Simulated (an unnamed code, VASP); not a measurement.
# TiS2: VASP beside the unnamed code, part 2 of 2

Wanted: the spread between two codes on one cell, functional and k mesh. The cell is taken from a series of runs on this material, whose earlier steps may have relaxed, scaled, displaced or heated it; both programs get it as it stands.

VASP 6.6.1 and the unnamed code.

So far: Starting point; the unnamed code: zone-centre phonons, PBEsol.

## Step 3: VASP: zone-centre phonons, PBEsol

Level of this step: PBEsol, no spin polarisation; plane waves and PAW (Ti_sv, S) (VASP).

The same cell, functional, mesh and smearing now go to VASP, with its own data sets.

Lines of VASP's logs that name or quote its potential files are left out.

The input, INCAR:

```
SYSTEM = TiS2
PREC = Accurate
ENCUT = 500
EDIFF = 1E-08
NELM = 120
ISMEAR = 1
SIGMA = 0.2
LREAL = .FALSE.
ALGO = Normal
GGA = PS
NBANDS = 18
LASPH = .TRUE.
LORBIT = 11
LWAVE = .FALSE.
LCHARG = .FALSE.
ISIF = 2
IBRION = 8
GGA_COMPAT = .FALSE.
KPAR = 2
```

The input, POSCAR:

```
TiS2
1.0
    3.3514608295      0.0000000000      0.0000000000
   -1.6757304148      2.9024502181      0.0000000000
    0.0000000000      0.0000000000      5.6374626744
Ti S
1 2
Direct
    0.0000000000      0.0000000000      0.0000000000
    0.3333333333      0.6666666667      0.2526196678
    0.6666666667      0.3333333333      0.7473803322
```

The input, KPOINTS:

```
Automatic mesh
0
Gamma
15 15 8
0 0 0
```

Potentials, in the order of the species: Ti_sv and S (PBE family, release 64).

Run with:

```bash
$ mpirun -np 2 vasp_std
```

Numbers of over 12 decimals in the logs are rounded to 6 here.

The program printed:

```text
[banner, memory and clock lines left out]
running    2 mpi-ranks, on    1 nodes
 distrk:  each k-point on    1 cores,    2 groups
 distr:  one band on    1 cores,    1 groups

 POSCAR found type information on POSCAR TiS
 POSCAR found :  2 types and       3 ions
|                                                                             |
|               ----> ADVICE to this user running VASP <----                  |
|                                                                             |
|     You enforced a specific xc type in the INCAR file but a different       |
|     [... a line on the potential file left out ...]
|     I HOPE YOU KNOW WHAT YOU ARE DOING!                                     |
|                                                                             |

 LDA part: xc-table for (Slater+PW92), standard interpolation
 POSCAR, INCAR and KPOINTS ok, starting setup
 FFT: planning ... GRIDC
 FFT: planning ... GRID_SOFT
 FFT: planning ... GRID
 WAVECAR not read
 entering main loop
       N       E                     dE             d eps       ncg     rms          rms(c)
DAV:   1     0.204016858489E+03    0.20402E+03   -0.11517E+04  6920   0.131E+03
DAV:   2    -0.374208073580E+01   -0.20776E+03   -0.20222E+03  7334   0.346E+02
DAV:   3    -0.238713349357E+02   -0.20129E+02   -0.19597E+02  9904   0.102E+02
DAV:   4    -0.246448352449E+02   -0.77350E+00   -0.77122E+00  9100   0.187E+01
DAV:   5    -0.246720587260E+02   -0.27223E-01   -0.27218E-01 10218   0.322E+00    0.151E+01
DAV:   6    -0.221529002220E+02    0.25192E+01   -0.28173E+01  8260   0.465E+01    0.102E+01
DAV:   7    -0.214000369057E+02    0.75286E+00   -0.14718E+01  8552   0.292E+01    0.586E+00
DAV:   8    -0.211828348006E+02    0.21720E+00   -0.26555E+00  7896   0.138E+01    0.240E+00
DAV:   9    -0.211366355367E+02    0.46199E-01   -0.34159E-01  8318   0.483E+00    0.662E-01
DAV:  10    -0.211368260887E+02   -0.19055E-03   -0.17769E-02  8166   0.114E+00    0.313E-01
DAV:  11    -0.211380379495E+02   -0.12119E-02   -0.82370E-03  9812   0.688E-01    0.325E-01
DAV:  12    -0.211368077702E+02    0.12302E-02   -0.40747E-03  9190   0.475E-01    0.990E-02
DAV:  13    -0.211367787789E+02    0.28991E-04   -0.27572E-04  8430   0.127E-01    0.447E-02
DAV:  14    -0.211367665288E+02    0.12250E-04   -0.57424E-05  8422   0.450E-02    0.851E-03
DAV:  15    -0.211367663220E+02    0.20685E-06   -0.24170E-06 10098   0.101E-02    0.508E-03
DAV:  16    -0.211367662310E+02    0.90928E-07   -0.59774E-07  8178   0.466E-03    0.210E-03
DAV:  17    -0.211367662694E+02   -0.38344E-07   -0.10631E-07  9014   0.171E-03    0.128E-03
DAV:  18    -0.211367662419E+02    0.27537E-07   -0.26785E-08  5384   0.116E-03    0.104E-03
DAV:  19    -0.211367662574E+02   -0.15554E-07   -0.41646E-08  5880   0.162E-03    0.146E-04
DAV:  20    -0.211367662604E+02   -0.30186E-08   -0.20743E-09  4084   0.273E-04
   1 F= -.21136766E+02 E0= -.21137405E+02  d E =0.191644E-02
 Linear response reoptimize wavefunctions to high precision
DAV:   1    -0.211367662595E+02    0.96043E-09   -0.21260E-10  4262   0.137E-04
DAV:   2    -0.211367662595E+02   -0.86402E-11   -0.54833E-11  4032   0.546E-05
 Linear response DOF=           4
 Linear response progress:
  Degree of freedom:   1/  4
       N       E                     dE             d eps       ncg     rms          rms(c)
RMM:   1    -0.720775940916E+00   -0.72078E+00    0.12231E+01 17620   0.134E+02
RMM:   2    -0.693073128110E+00    0.27703E-01   -0.28962E-01 30109   0.450E+00    0.245E-01
RMM:   3    -0.690188692559E+00    0.28844E-02   -0.24473E-02 35091   0.103E+00    0.125E-01
RMM:   4    -0.690115823421E+00    0.72869E-04   -0.15282E-02 41324   0.500E-01    0.349E-02
RMM:   5    -0.691256419817E+00   -0.11406E-02   -0.10544E-03 42378   0.174E-01    0.134E-02
RMM:   6    -0.691673201980E+00   -0.41678E-03   -0.33428E-04 44082   0.777E-02    0.470E-03
RMM:   7    -0.691764357672E+00   -0.91156E-04   -0.62087E-05 44287   0.349E-02    0.283E-03
RMM:   8    -0.691849641311E+00   -0.85284E-04   -0.28891E-05 44266   0.184E-02    0.724E-04
RMM:   9    -0.691873938461E+00   -0.24297E-04   -0.15768E-05 46204   0.102E-02    0.267E-04
RMM:  10    -0.691871607268E+00    0.23312E-05   -0.11482E-05 46823   0.602E-03    0.156E-04
RMM:  11    -0.691873836720E+00   -0.22295E-05   -0.90296E-06 46036   0.397E-03    0.998E-05
RMM:  12    -0.691876979326E+00   -0.31426E-05   -0.69894E-06 46370   0.280E-03    0.369E-05
RMM:  13    -0.691877188257E+00   -0.20893E-06   -0.56702E-06 47377   0.211E-03    0.349E-05
RMM:  14    -0.691877261577E+00   -0.73320E-07   -0.54258E-06 47473   0.168E-03    0.588E-05
RMM:  15    -0.691876892817E+00    0.36876E-06   -0.39764E-06 46412   0.139E-03    0.886E-05
RMM:  16    -0.691876903248E+00   -0.10431E-07   -0.30935E-06 47408   0.119E-03    0.106E-04
RMM:  17    -0.691876840993E+00    0.62255E-07   -0.27969E-06 46842   0.104E-03    0.121E-04
RMM:  18    -0.691877388341E+00   -0.54735E-06   -0.23925E-06 42109   0.928E-04    0.116E-04
RMM:  19    -0.691877327618E+00    0.60723E-07   -0.21358E-06 45073   0.826E-04    0.129E-04
RMM:  20    -0.691877290022E+00    0.37596E-07   -0.18475E-06 45978   0.744E-04    0.139E-04
 first order change of Fermi-energy  -0.18808E-03
 force on displaced ion       1 direction 1 :  -3.172   0.000   0.000
 Linear response progress:
  Degree of freedom:   2/  4
       N       E                     dE             d eps       ncg     rms          rms(c)
RMM:   1    -0.780363911723E+00   -0.78036E+00    0.15929E+01  6923   0.136E+02
RMM:   2    -0.751449868662E+00    0.28914E-01   -0.27358E-01 11549   0.413E+00    0.263E-01
RMM:   3    -0.747866676556E+00    0.35832E-02   -0.28842E-02 13584   0.102E+00    0.142E-01
RMM:   4    -0.748036398051E+00   -0.16972E-03   -0.18348E-02 15678   0.479E-01    0.766E-02
RMM:   5    -0.748950038131E+00   -0.91364E-03   -0.95783E-04 16241   0.164E-01    0.304E-02
RMM:   6    -0.749423935137E+00   -0.47390E-03   -0.35309E-04 16208   0.746E-02    0.913E-03
RMM:   7    -0.749575782185E+00   -0.15185E-03   -0.72161E-05 15930   0.355E-02    0.432E-03
RMM:   8    -0.749654053334E+00   -0.78271E-04   -0.46671E-05 16018   0.209E-02    0.166E-03
RMM:   9    -0.749652019596E+00    0.20337E-05   -0.30960E-05 17647   0.126E-02    0.418E-04
RMM:  10    -0.749659535671E+00   -0.75161E-05   -0.14875E-05 17674   0.826E-03    0.289E-04
RMM:  11    -0.749667625164E+00   -0.80895E-05   -0.16615E-05 17374   0.619E-03    0.171E-04
RMM:  12    -0.749670321461E+00   -0.26963E-05   -0.11086E-05 17556   0.482E-03    0.114E-04
RMM:  13    -0.749670367917E+00   -0.46456E-07   -0.13389E-05 17694   0.397E-03    0.151E-04
RMM:  14    -0.749670623537E+00   -0.25562E-06   -0.91231E-06 18289   0.337E-03    0.252E-04
RMM:  15    -0.749669170462E+00    0.14531E-05   -0.82409E-06 17051   0.295E-03    0.251E-04
RMM:  16    -0.749669001533E+00    0.16893E-06   -0.71782E-06 17841   0.260E-03    0.335E-04
RMM:  17    -0.749669280626E+00   -0.27909E-06   -0.69999E-06 17966   0.230E-03    0.421E-04
RMM:  18    -0.749669389606E+00   -0.10898E-06   -0.84854E-06 17745   0.205E-03    0.509E-04
RMM:  19    -0.749669564041E+00   -0.17444E-06   -0.62269E-06 16224   0.185E-03    0.551E-04
RMM:  20    -0.749669646934E+00   -0.82892E-07   -0.47042E-06 18104   0.167E-03    0.604E-04
RMM:  21    -0.749669760442E+00   -0.11351E-06   -0.38902E-06 16703   0.151E-03    0.644E-04
RMM:  22    -0.749669819025E+00   -0.58582E-07   -0.31706E-06 17626   0.138E-03    0.684E-04
RMM:  23    -0.749669878356E+00   -0.59331E-07   -0.23136E-06 16436   0.126E-03    0.714E-04
 first order change of Fermi-energy   0.32807E-03
 force on displaced ion       1 direction 3 :   0.000  -0.000 -14.285
 Linear response progress:
  Degree of freedom:   3/  4
       N       E                     dE             d eps       ncg     rms          rms(c)
RMM:   1    -0.115407627447E+00   -0.11541E+00   -0.17274E-01 79925   0.197E+00
RMM:   3    -0.987192890160E-01   -0.51229E-03   -0.12834E-03 68771   0.206E-01    0.516E-02
RMM:   4    -0.992331558391E-01   -0.51387E-03   -0.58131E-04 77242   0.107E-01    0.178E-02
RMM:   5    -0.993453956640E-01   -0.11224E-03   -0.12996E-04 82914   0.441E-02    0.102E-02
RMM:   6    -0.993496928531E-01   -0.42972E-05   -0.23535E-05 82486   0.184E-02    0.216E-03
RMM:   7    -0.993538967471E-01   -0.42039E-05   -0.16971E-05 82544   0.839E-03    0.116E-03
RMM:   8    -0.993554286780E-01   -0.15319E-05    0.21132E-06 82694   0.422E-03    0.831E-04
RMM:   9    -0.993583857666E-01   -0.29571E-05   -0.72674E-06 84576   0.230E-03    0.317E-04
RMM:  10    -0.993564543158E-01    0.19315E-05    0.94165E-07 84941   0.124E-03    0.204E-04
RMM:  11    -0.993568243906E-01   -0.37007E-06   -0.43136E-06 85672   0.706E-04    0.732E-05
RMM:  12    -0.993566768259E-01    0.14756E-06   -0.21316E-07 86772   0.398E-04    0.276E-05
RMM:  13    -0.993568355202E-01   -0.15869E-06   -0.12249E-06 86175   0.243E-04    0.142E-05
RMM:  14    -0.993568600467E-01   -0.24526E-07    0.48518E-08 87104   0.162E-04    0.796E-06
RMM:  15    -0.993568839489E-01   -0.23902E-07   -0.37893E-07 86711   0.119E-04    0.245E-06
RMM:  16    -0.993569021431E-01   -0.18194E-07   -0.91034E-09 87689   0.946E-05    0.924E-07
RMM:  17    -0.993569014206E-01    0.72251E-09   -0.15736E-07 85139   0.818E-05    0.757E-07
RMM:  18    -0.993569064266E-01   -0.50059E-08   -0.35349E-08 84324   0.751E-05    0.543E-07
 first order change of Fermi-energy   0.36554E-04
 force on displaced ion       2 direction 1 :  -4.252   0.001   0.001
 Linear response progress:
  Degree of freedom:   4/  4
       N       E                     dE             d eps       ncg     rms          rms(c)
RMM:   1    -0.145271134311E+00   -0.14527E+00   -0.16748E-01 17009   0.208E+00
RMM:   2    -0.126095362521E+00    0.19176E-01   -0.92714E-03 13805   0.603E-01    0.176E-01
RMM:   3    -0.126488385849E+00   -0.39302E-03   -0.12807E-03 13134   0.252E-01    0.128E-01
RMM:   4    -0.126596716586E+00   -0.10833E-03   -0.71930E-04 14121   0.187E-01    0.670E-02
RMM:   5    -0.126818214267E+00   -0.22150E-03   -0.26745E-04 15466   0.830E-02    0.259E-02
RMM:   6    -0.126885873841E+00   -0.67660E-04   -0.79141E-05 17377   0.413E-02    0.125E-02
RMM:   7    -0.126869550089E+00    0.16324E-04   -0.15720E-05 15413   0.214E-02    0.253E-03
RMM:   8    -0.126876314889E+00   -0.67648E-05   -0.16424E-05 17496   0.997E-03    0.265E-03
RMM:   9    -0.126879072902E+00   -0.27580E-05   -0.80735E-07 17207   0.454E-03    0.198E-03
RMM:  10    -0.126880457502E+00   -0.13846E-05   -0.37249E-06 16449   0.297E-03    0.658E-04
RMM:  11    -0.126879690523E+00    0.76698E-06    0.44885E-07 16909   0.146E-03    0.805E-04
RMM:  12    -0.126879921954E+00   -0.23143E-06   -0.35659E-06 16135   0.981E-04    0.365E-04
RMM:  13    -0.126879795960E+00    0.12599E-06   -0.12160E-06 17500   0.513E-04    0.234E-04
RMM:  14    -0.126879765909E+00    0.30052E-07   -0.12134E-06 17774   0.296E-04    0.101E-04
RMM:  15    -0.126879715087E+00    0.50822E-07   -0.46474E-07 17568   0.178E-04    0.421E-05
RMM:  16    -0.126879747518E+00   -0.32431E-07   -0.33428E-07 18024   0.116E-04    0.339E-05
RMM:  17    -0.126879730952E+00    0.16566E-07    0.53299E-08 16798   0.956E-05    0.733E-06
RMM:  18    -0.126879731680E+00   -0.72821E-09   -0.61313E-08 17696   0.788E-05    0.357E-06
 first order change of Fermi-energy  -0.43323E-01
 force on displaced ion       2 direction 3 :  -0.000  -0.000 -10.078
 Linear response finished
```

Parts of OUTCAR (step 3):

```text
ion  position               nearest neighbor table
   1  0.000  0.000  0.000-   2 2.40   3 2.40   2 2.40   3 2.40   3 2.40   2 2.40
   2  0.333  0.667  0.253-   1 2.40   1 2.40   1 2.40
   3  0.667  0.333  0.747-   1 2.40   1 2.40   1 2.40

  LATTYP: Found a hexagonal cell.
 ALAT       =     3.3514608295
 C/A-ratio  =     1.6820911719

 Subroutine GETGRP returns: Found 12 space group operations
 (whereof 12 operations were pure point group operations)

The static configuration has the point symmetry D_3d.

 Found    192 irreducible k-points:

   k-points           NKPTS =    192   k-points in BZ     NKDIM =    192   number of bands    NBANDS=     18

   dimension x,y,z NGX =    24 NGY =   24 NGZ =   42
   dimension x,y,z NGXF=    48 NGYF=   48 NGZF=   84

   ENCUT  =  500.0 eV  36.75 Ry    6.06 a.u.   6.11  6.11 10.28*2*pi/ulx,y,z

   NELECT =      24.0000    total number of electrons

 k-points in reciprocal lattice and weights: Automatic mesh
   0.00000000  0.00000000  0.00000000       0.001
   0.06666667  0.00000000  0.00000000       0.003
   0.13333333 -0.00000000  0.00000000       0.003
   0.20000000 -0.00000000  0.00000000       0.003
   0.26666667 -0.00000000  0.00000000       0.003
   0.33333333  0.00000000  0.00000000       0.003
   0.40000000 -0.00000000  0.00000000       0.003
   0.46666667 -0.00000000  0.00000000       0.003
   0.06666667  0.06666667  0.00000000       0.003
[...]
0.33333333  0.26666667  0.50000000       0.007
   0.33333333  0.33333333  0.50000000       0.001

 average (electrostatic) potential at core
       1 -75.4642       2 -85.3543       3 -85.3543

  Total       -0.0031615     -0.0031615      0.0233184      0.0000000      0.0000000      0.0000000
  in kB       -0.0923681     -0.0923681      0.6812808      0.0000000      0.0000000      0.0000000
  external PRESSURE =       0.1655149 kB  Pullay stress =       0.0000000 kB

  energy-cutoff  :      500.00
  volume of cell :       54.84
      direct lattice vectors                 reciprocal lattice vectors
     3.351460830  0.000000000  0.000000000     0.298377350  0.172268243  0.000000000
    -1.675730415  2.902450218  0.000000000     0.000000000  0.344536486  0.000000000
     0.000000000  0.000000000  5.637462674     0.000000000  0.000000000  0.177384766

 POSITION                                       TOTAL-FORCE (eV/Angst)
 -----------------------------------------------------------------------------------
      0.00000      0.00000      0.00000        -0.000000     -0.000000      0.000000
     -0.00000      1.93497      1.42413         0.000000      0.000000      0.011868
      1.67573      0.96748      4.21333        -0.000000     -0.000000     -0.011868
 -----------------------------------------------------------------------------------
    total drift:                                0.000000      0.000000      0.000000

 Eigenvectors and eigenvalues of the dynamical matrix
 ----------------------------------------------------

   1 f  =   11.278110 THz    70.862452 2PiTHz  376.197241 cm-1    46.642492 meV
             X         Y         Z           dx          dy          dz
      0.000000  0.000000  0.000000    -0.000000   -0.000000   -0.757147
     -0.000000  1.934967  1.424134    -0.000000   -0.000000    0.461914
      1.675730  0.967483  4.213329     0.000000    0.000000    0.461914

   2 f  =    9.967250 THz    62.626080 2PiTHz  332.471677 cm-1    41.221216 meV
             X         Y         Z           dx          dy          dz
      0.000000  0.000000  0.000000    -0.000000    0.000000   -0.000000
     -0.000000  1.934967  1.424134    -0.000000   -0.000000    0.707107
      1.675730  0.967483  4.213329     0.000000    0.000000   -0.707107

   3 f  =    7.272833 THz    45.696559 2PiTHz  242.595603 cm-1    30.078008 meV
             X         Y         Z           dx          dy          dz
      0.000000  0.000000  0.000000    -0.000000    0.000000   -0.000000
     -0.000000  1.934967  1.424134     0.628206   -0.324587   -0.000000
      1.675730  0.967483  4.213329    -0.628206    0.324587   -0.000000

   4 f  =    7.272833 THz    45.696559 2PiTHz  242.595603 cm-1    30.078008 meV
             X         Y         Z           dx          dy          dz
      0.000000  0.000000  0.000000    -0.000000   -0.000000   -0.000000
     -0.000000  1.934967  1.424134    -0.324587   -0.628206   -0.000000
      1.675730  0.967483  4.213329     0.324587    0.628206   -0.000000

   5 f  =    5.301781 THz    33.312071 2PiTHz  176.848368 cm-1    21.926393 meV
             X         Y         Z           dx          dy          dz
      0.000000  0.000000  0.000000     0.674250   -0.348371   -0.000000
     -0.000000  1.934967  1.424134    -0.409072    0.211359    0.000000
      1.675730  0.967483  4.213329    -0.409072    0.211359   -0.000000

   6 f  =    5.301781 THz    33.312071 2PiTHz  176.848368 cm-1    21.926393 meV
             X         Y         Z           dx          dy          dz
      0.000000  0.000000  0.000000     0.348371    0.674250    0.000000
     -0.000000  1.934967  1.424134    -0.211359   -0.409072    0.000000
      1.675730  0.967483  4.213329    -0.211359   -0.409072    0.000000

   7 f/i=    0.008274 THz     0.051990 2PiTHz    0.276005 cm-1     0.034220 meV
             X         Y         Z           dx          dy          dz
      0.000000  0.000000  0.000000     0.000000   -0.000000    0.653244
     -0.000000  1.934967  1.424134     0.000000   -0.000000    0.535384
      1.675730  0.967483  4.213329     0.000000   -0.000000    0.535384

   8 f/i=    0.018384 THz     0.115512 2PiTHz    0.613233 cm-1     0.076031 meV
             X         Y         Z           dx          dy          dz
      0.000000  0.000000  0.000000    -0.512021   -0.402318   -0.000000
     -0.000000  1.934967  1.424134    -0.421967   -0.331559   -0.000000
      1.675730  0.967483  4.213329    -0.421967   -0.331559   -0.000000

   9 f/i=    0.018384 THz     0.115512 2PiTHz    0.613233 cm-1     0.076031 meV
             X         Y         Z           dx          dy          dz
      0.000000  0.000000  0.000000    -0.402318    0.512021    0.000000
     -0.000000  1.934967  1.424134    -0.331559    0.421967    0.000000
      1.675730  0.967483  4.213329    -0.331559    0.421967    0.000000

 ELASTIC MODULI CONTR FROM IONIC RELAXATION (kBar)
 Direction    XX          YY          ZZ          XY          YZ          ZX
 --------------------------------------------------------------------------------
 XX        -424.1989   -297.6240   -688.8786      0.0000    223.0524     -0.0000
 YY        -297.6240   -424.1989   -688.8786      0.0000   -223.0524      0.0000
 ZZ        -688.8786   -688.8786  -1314.8756      0.0000     -0.0000     -0.0000
 XY           0.0000      0.0000      0.0000    -63.2875      0.0000    196.6925
 YZ         223.0524   -223.0524     -0.0000      0.0000   -786.1334      0.0000
 ZX          -0.0000      0.0000     -0.0000    196.6925      0.0000   -611.3052
 --------------------------------------------------------------------------------
```

This run has no spin polarisation, so a moment on Ti, if there is one, isn't seen.

## Step 4: Differences

Known differences besides the potentials themselves: the cutoff is 420 eV in the unnamed code and 500 eV in VASP; the unnamed code makes its cores anew for this functional, VASP keeps those of its PBE data sets. Total energies have different zeros and are not compared.

Compared:

| quantity | unnamed code | VASP | difference |
| --- | --- | --- | --- |
| optical mode 1 to 2 (cm⁻¹) | 176.6 | 176.8 | -0.16 % |
| optical mode 3 to 4 (cm⁻¹) | 242.3 | 242.6 | -0.11 % |
| optical mode 5 (cm⁻¹) | 332.3 | 332.5 | -0.04 % |
| optical mode 6 (cm⁻¹) | 374.7 | 376.2 | -0.41 % |

Modes are paired by rising frequency, not by their patterns, so a pair may set unlike modes beside each other; they are those without the splitting of longitudinal modes.

## Step 5: Outcome

| Property | Result |
| --- | --- |
| r.m.s. difference of the optical zone-centre modes, each program's sorted by frequency (zone-centre phonons, PBEsol) | 0.67 cm⁻¹ |

The r.m.s. difference of the optical zone-centre modes, each program's sorted by frequency is 0.67 cm⁻¹ (zone-centre phonons, PBEsol). How closely two codes agree says nothing of how well the functional describes the real material.

[Lines on the potential files, build, host, timing and source positions are cut from VASP's logs without a mark.]

[Logs are printed without paths, hosts, clocks, repeated set-up lines and the standing remarks that a program may print on its own settings, such as how far it seeks lower states.]

[Hosts, paths, dates, database ids (printed as entryN), source tags and the programs' standing remarks are cut or masked in the printed files.]

[VASP runs that did not converge can be left out without a line of their own.]
